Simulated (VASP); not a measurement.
# Li3Zn (I4/mmm) in VASP: a series of runs

Aim: see how the results for Li3Zn move with the level of theory and the settings. Levels: BLYP, PBEsol, LDA. Tasks: single point.

Everything below comes from runs of VASP 6.6.1. Logs are shortened: lines on timing, memory, paths and dates and some standing lists are left out, and cuts for length are marked.

## Step 1: The cell of the first run

It takes space group I4/mmm (No. 139, tetragonal). Conventional cell: a = 4.284 Å, b = 4.284 Å, c = 6.964 Å, α = 90.00°, β = 90.00°, γ = 90.00°. Li (site symmetry -4m2) has 10 Li at 2.76 to 3.48 Å and 4 Zn at 2.76 Å within 3.6 Å. Within 3.6 Å of Li (site symmetry 4/mmm) lie 8 Li at 2.76 Å and 6 Zn at 3.03 to 3.48 Å. Within 3.6 Å of Zn (site symmetry 4/mmm) lie 14 Li at 2.76 to 3.48 Å.

## Step 2: Single point, BLYP

File INCAR:

```
PREC = Accurate
ENCUT = 750
EDIFF = 1E-6
ISMEAR = -1
SIGMA = 0.1
LREAL = F
LASPH = T
NELM = 120
ALGO = Normal
ISIF = 2
LWAVE = F
LCHARG = F
GGA = B5
ALDAX = 1.0
AGGAX = 1.0
AGGAC = 1.0
ALDAC = 0.0
NBANDS = 18
GGA_COMPAT = F
```

File KPOINTS:

```
Automatic mesh
0
Gamma
  7 7 7
```

File POSCAR:

```
Li3Zn
1.0
   -2.1418210000      2.1418210000      3.4818170000
    2.1418210000     -2.1418210000      3.4818170000
    2.1418210000      2.1418210000     -3.4818170000
Li Zn
3 1
Direct
    0.7500000000      0.2500000000      0.5000000000
    0.2500000000      0.7500000000      0.5000000000
    0.5000000000      0.5000000000      0.0000000000
    0.0000000000      0.0000000000      0.0000000000
```

Potentials or basis: VASP PAW PBE potentials, release 64 (Li_sv, Zn).

On the command line:

```
$ cat potpaw_PBE.64/Li_sv/POTCAR potpaw_PBE.64/Zn/POTCAR > POTCAR
$ mpirun -np 1 vasp_std > vasp.out
```

OUTCAR:

```text
PREC = Accurate
   ENCUT = 750
   EDIFF = 1E-6
   ISMEAR = -1
   LREAL = F
   LASPH = T
   NELM = 120
   ISIF = 2
   GGA = B5

 ion  position               nearest neighbor table
   1  0.750  0.250  0.500-   4 2.76   4 2.76   4 2.76   4 2.76
   2  0.250  0.750  0.500-   4 2.76   4 2.76   4 2.76   4 2.76
   3  0.500  0.500  0.000-
   4  0.000  0.000  0.000-   1 2.76   2 2.76   1 2.76   2 2.76   1 2.76   2 2.76   1 2.76   2 2.76

  LATTYP: Found a body centered tetragonal cell.
 ALAT       =     4.2836420000
 C/A-ratio  =     1.6256339816

  Lattice vectors:

 A1 = (  -2.1418210000,   2.1418210000,   3.4818170000)
 A2 = (   2.1418210000,  -2.1418210000,   3.4818170000)
 A3 = (   2.1418210000,   2.1418210000,  -3.4818170000)

Analysis of symmetry for initial positions (statically):
=====================================================================
 Subroutine PRICEL returns:
 Original cell was already a primitive cell.

 Routine SETGRP: Setting up the symmetry group for a
 body centered tetragonal supercell.

 Subroutine GETGRP returns: Found 16 space group operations
 (whereof 16 operations were pure point group operations)
 out of a pool of 16 trial point group operations.

The static configuration has the point symmetry D_4h.

Analysis of symmetry for dynamics (positions and initial velocities):
=====================================================================
 Subroutine PRICEL returns:
 Original cell was already a primitive cell.

 Routine SETGRP: Setting up the symmetry group for a
 body centered tetragonal supercell.

 Subroutine GETGRP returns: Found 16 space group operations
 (whereof 16 operations were pure point group operations)
 out of a pool of 16 trial point group operations.

The dynamic configuration has the point symmetry D_4h.

 Subroutine INISYM returns: Found 16 space group operations
 (whereof 16 operations are pure point group operations),
 and found     1 'primitive' translations

----------------------------------------------------------------------------------------

                                     Primitive cell

  volume of cell :      63.8899

  direct lattice vectors                    reciprocal lattice vectors
    -2.141821000  2.141821000  3.481817000     0.000000000  0.233446212  0.143603182
     2.141821000 -2.141821000  3.481817000     0.233446212  0.000000000  0.143603182
     2.141821000  2.141821000 -3.481817000     0.233446212  0.233446212  0.000000000

  length of vectors
     4.614958723  4.614958723  4.614958723     0.274078470  0.274078470  0.330142800

  position of ions in fractional coordinates (direct lattice)
     0.750000000  0.250000000  0.500000000
     0.250000000  0.750000000  0.500000000
     0.500000000  0.500000000  0.000000000
     0.000000000  0.000000000  0.000000000

  ion indices of the primitive-cell ions
   primitive index   ion index
                 1           1
                 2           2
                 3           3
                 4           4

----------------------------------------------------------------------------------------

 KPOINTS: Automatic mesh

Automatic generation of k-mesh.
 Grid dimensions read from file:
 generate k-points for:    7    7    7

 Generating k-lattice:

  Cartesian coordinates                     Fractional coordinates (reciprocal lattice)
     0.000000000  0.033349459  0.020514740     0.142857143  0.000000000  0.000000000
     0.033349459  0.000000000  0.020514740     0.000000000  0.142857143  0.000000000
     0.033349459  0.033349459  0.000000000     0.000000000  0.000000000  0.142857143

  Length of vectors
     0.039154067  0.039154067  0.047163257

  Shift w.r.t. Gamma in fractional coordinates (k-lattice)
     0.000000000  0.000000000  0.000000000

 Subroutine IBZKPT returns following result:
 ===========================================

 Found     40 irreducible k-points:

 Following reciprocal coordinates:
            Coordinates               Weight
  0.000000  0.000000  0.000000      1.000000
  0.142857  0.000000 -0.000000      8.000000
  0.285714  0.000000  0.000000      8.000000
  0.428571  0.000000 -0.000000      8.000000
  0.142857  0.142857 -0.000000      8.000000
  0.285714  0.142857 -0.000000     16.000000
[... 16 lines left out ...]
 -0.142857  0.285714  0.142857      8.000000
 -0.428571  0.428571  0.142857      8.000000
 [... further k-points ...]
   k-points           NKPTS =     40   k-points in BZ     NKDIM =     40   number of bands    NBANDS=     18
   number of dos      NEDOS =    301   number of ions     NIONS =      4
   total plane-waves  NPLWV =  74088
   dimension x,y,z NGX =    42 NGY =   42 NGZ =   42
   dimension x,y,z NGXF=    84 NGYF=   84 NGZF=   84
   ions per type =               3   1
   NGX,Y,Z   is equivalent  to a cutoff of  15.13, 15.13, 15.13 a.u.
   NGXF,Y,Z  is equivalent  to a cutoff of  30.26, 30.26, 30.26 a.u.
 SYSTEM =  unknown system
   PREC   = accura    normal or accurate (medium, high low for compatibility)
   ISTART =      0    job   : 0-new  1-cont  2-samecut
   ICHARG =      2    charge: 1-file 2-atom 10-const
   ISPIN  =      1    spin polarized calculation?
   LNONCOLLINEAR =      F non collinear calculations
   LSORBIT =      F    spin-orbit coupling
   LASPH  =      T    aspherical Exc in radial PAW
   ENCUT  =  750.0 eV  55.12 Ry    7.42 a.u.  10.31 10.31 10.31*2*pi/ulx,y,z
   NELM   =    120;   NELMIN=  2; NELMDL= -5     # of ELM steps
   EDIFF  = 0.1E-05   stopping-criterion for ELM
   LREAL  =      F    real-space projection
   EDIFFG = 0.1E-04   stopping-criterion for IOM
   NSW    =      0    number of steps for IOM
   IBRION =     -1    ionic relax: 0-MD 1-quasi-New 2-CG
   NFREE  =      0    steps in history (QN), initial steepest desc. (CG)
   ISIF   =      2    stress and relaxation
   ISYM   =      2    0-nonsym 1-usesym 2-fastsym
   POTIM  = 0.5000    time-step for ionic-motion
   TEBEG  =    0.0;   TEEND  =   0.0 temperature during run
   PSTRESS=    0.0 pullay stress
   NELECT =      21.0000    total number of electrons
   NUPDOWN=      -1.0000    fix difference up-down
   EMIN   =  10.00;   EMAX   =-10.00  energy-range for DOS
   EFERMI =   0.00;   METHOD = LEGACY
   ISMEAR =    -1;   SIGMA  =   0.10  broadening in eV -4-tet -1-fermi 0-gaus
   EFERMI_NEDOS =   21; number of points for ismear=-14 and -15
   IALGO  =     38    algorithm
   IMIX   =      4    mixing-type and parameters
     AMIX     =   0.40;   BMIX     =  1.00
     AMIX_MAG =   1.60;   BMIX_MAG =  1.00
  volume/ion in A,a.u.               =      15.97       107.79
  Fermi-wavevector in a.u.,A,eV,Ry     =   1.129806  2.135024 17.367311  1.276461
  Thomas-Fermi vector in A             =   2.266500
   LORBIT       =      0    0 simple, 1 ext, 2 COOP (PROOUT), +10 PAW based schemes
   GGA     = B5    functional components
   LHFCALC =     F    Hartree Fock is set to
   AEXX    =    0.0000 exact exchange contribution
   IVDW    =     0    specifies the selected vdW correction
   LEPSILON=     F    determine dielectric tensor
   LRPA    =     F    only Hartree local field effects (RPA)
 non-spin polarized calculation
  energy-cutoff  :      750.00
  volume of cell :       63.89
 maximum number of plane-waves:      3020
 NGX is ok and might be reduce to    42
   NGX = 21   NGY = 21   NGZ = 21

 number of electron      21.0000007 magnetization

 Free energy of the ion-electron system (eV)
  ---------------------------------------------------
  ext. energy  EPLUGINS =         0.00000000
  ---------------------------------------------------
  free energy    TOTEN  =        -5.86466832 eV

  energy without entropy =       -5.80833928  energy(sigma->0) =       -5.83650380

 E-fermi :   1.9539     XC(G=0):  -8.1033

 val. band max:        1.9255083230   @ k =   0.1429   0.1429   0.1429
 cond. band min:       1.9892593794   @ k =  -0.4286   0.2857   0.0000
 fundamental gap:      0.0637510564
 Fermi energy:         1.9538620706

 k-point     1 :       0.0000    0.0000    0.0000
  band No.  band energies     occupation
      1     -45.1551      2.00000
      2     -44.8060      2.00000
      3     -44.7930      2.00000
      4      -5.1442      2.00000
      5      -5.1238      2.00000
      6      -5.1238      2.00000
[... 10 lines left out ...]
     17       7.8136      0.00000
     18       9.3901      0.00000

 k-point     2 :       0.1429    0.0000   -0.0000
  band No.  band energies     occupation
      1     -45.1548      2.00000
      2     -44.8055      2.00000
      3     -44.7937      2.00000
      4      -5.1376      2.00000
      5      -5.1229      2.00000
      6      -5.1190      2.00000
[... 10 lines left out ...]
     17       8.3537      0.00000
     18       8.8358      0.00000

 k-point     3 :       0.2857    0.0000    0.0000
  band No.  band energies     occupation
      1     -45.1542      2.00000
      2     -44.8040      2.00000
      3     -44.7957      2.00000
      4      -5.1281      2.00000
      5      -5.1236      2.00000
      6      -5.1127      2.00000
[... 10 lines left out ...]
     17       9.0849      0.00000
     18       9.3443      0.00000

 k-point     4 :       0.4286    0.0000   -0.0000
  band No.  band energies     occupation
      1     -45.1537      2.00000
      2     -44.8015      2.00000
      3     -44.7985      2.00000
      4      -5.1293      2.00000
      5      -5.1221      2.00000
      6      -5.1153      2.00000
[... 375 lines left out ...]
      4      -5.1227      2.00000
      5      -5.1151      2.00000
      6      -5.1054      2.00000
[... 10 lines left out ...]
     17       9.7632      0.00000
     18      11.4633      0.00000

 k-point    23 :      -0.1429    0.2857    0.1429
  band No.  band energies     occupation
      1     -45.1538      2.00000
      2     -44.8017      2.00000
      3     -44.7982      2.00000
      4      -5.1259      2.00000
      5      -5.1216      2.00000
      6      -5.1079      2.00000
[... 10 lines left out ...]
     17       8.8248      0.00000
     18      10.7548      0.00000

 k-point    24 :      -0.4286    0.4286    0.1429
  band No.  band energies     occupation
      1     -45.1532      2.00000
      2     -44.8005      2.00000
      3     -44.7999      2.00000
      4      -5.1250      2.00000
      5      -5.1210      2.00000
      6      -5.0859      2.00000
[... 10 lines left out ...]
     17      11.5553      0.00000
     18      11.9786      0.00000

 [... further k-points ...]

------------------------ aborting loop because EDIFF is reached ----------------------------------------

  FORCE on cell =-STRESS in cart. coord.  units (eV):
  Direction    XX          YY          ZZ          XY          YZ          ZX
  --------------------------------------------------------------------------------------
  -------------------------------------------------------------------------------------
  Total        0.4291608      0.4291608      0.4006492      0.0000000     -0.0000000      0.0000000
  in kB       10.7621324     10.7621324     10.0471425      0.0000000     -0.0000000      0.0000000
  external PRESSURE =      10.5238025 kB  Pullay stress =       0.0000000 kB

 VOLUME and BASIS-vectors are now :
 -----------------------------------------------------------------------------
  energy-cutoff  :      750.00
  volume of cell :       63.89
      direct lattice vectors                 reciprocal lattice vectors
    -2.141821000  2.141821000  3.481817000     0.000000000  0.233446212  0.143603182
     2.141821000 -2.141821000  3.481817000     0.233446212  0.000000000  0.143603182
     2.141821000  2.141821000 -3.481817000     0.233446212  0.233446212  0.000000000

 POSITION                                       TOTAL-FORCE (eV/Angst)
 -----------------------------------------------------------------------------------
      0.00000      2.14182      1.74091         0.000000     -0.000000      0.000000
      2.14182      0.00000      1.74091        -0.000000      0.000000     -0.000000
      0.00000      0.00000      3.48182         0.000000      0.000000      0.000000
      0.00000      0.00000      0.00000         0.000000      0.000000      0.000000
 -----------------------------------------------------------------------------------
    total drift:                               -0.000000     -0.000000      0.000000

  FREE ENERGIE OF THE ION-ELECTRON SYSTEM (eV)
  ---------------------------------------------------
  free  energy   TOTEN  =        -5.8646683165 eV

  energy  without entropy=       -5.8083392762  energy(sigma->0) =       -5.83650380
```

Wall time 54 s (1 thread of Intel Xeon 6975P-C (Granite Rapids), shared host); peak memory 0.29 GiB.

Results:

| Item | Value |
| --- | --- |
| Free energy | -5.8647 eV |
| Pressure | 1.1 GPa |
| Band gap on the k mesh | zero (an odd number of electrons rules out a gap without spin polarisation) |

Levels at points of the mesh, in eV from the Fermi level:
```
           k point  band 7  band 8  band 9  band 10  band 11  band 12  band 13  band 14
(0.00, 0.00, 0.00)   -7.04   -7.03   -5.82     3.03     3.03     3.22     4.08     4.08
```

Caveat: the PAW data sets were made with another functional, which shifts forces and pressure a little.

## Step 3: Single point, PBEsol

File INCAR:

```
SYSTEM = Li3Zn
  PREC = Accurate
  ENCUT = 750
  EDIFF = 1E-6
  ISMEAR = -1
  SIGMA = 0.1
  LREAL = .FALSE.
  LASPH = .TRUE.
  NELM = 120
  ALGO = Normal
  ISIF = 2
  LWAVE = .FALSE.
  LCHARG = .FALSE.
  GGA = PS
  NBANDS = 18
  GGA_COMPAT = .FALSE.
```

File KPOINTS:

```
Automatic mesh
0
G
  7 7 7
  0 0 0
```

POSCAR is that of step 2.

Potentials or basis: VASP PAW PBE potentials, release 64 (Li_sv, Zn).

On the command line:

```
$ cat potpaw_PBE.64/Li_sv/POTCAR potpaw_PBE.64/Zn/POTCAR > POTCAR
$ mpirun -np 1 vasp_std > vasp.out
```

Run time: 36 s. Hardware: 1 thread of Intel Xeon 6975P-C (Granite Rapids), shared host; peak memory 0.28 GiB.

The run converged. Its results:

```yaml
Free_energy: -7.8209 eV
Pressure: -0.2 GPa
Band_gap_on_the_k_mesh: zero (an odd number of electrons rules out a gap without spin polarisation)
```

Levels at points of the mesh, in eV from the Fermi level:
```csv
k point,band 8,band 9,band 10,band 11,band 12,band 13
"(0.00, 0.00, 0.00)",-6.89,-5.78,3.11,3.11,3.33,4.04
```

Caveat: the PAW data sets were made with another functional, which shifts forces and pressure a little.

[end of part 1 of 2]

The gap in the log of VASP goes by the Fermi energy; the results here count the filled bands.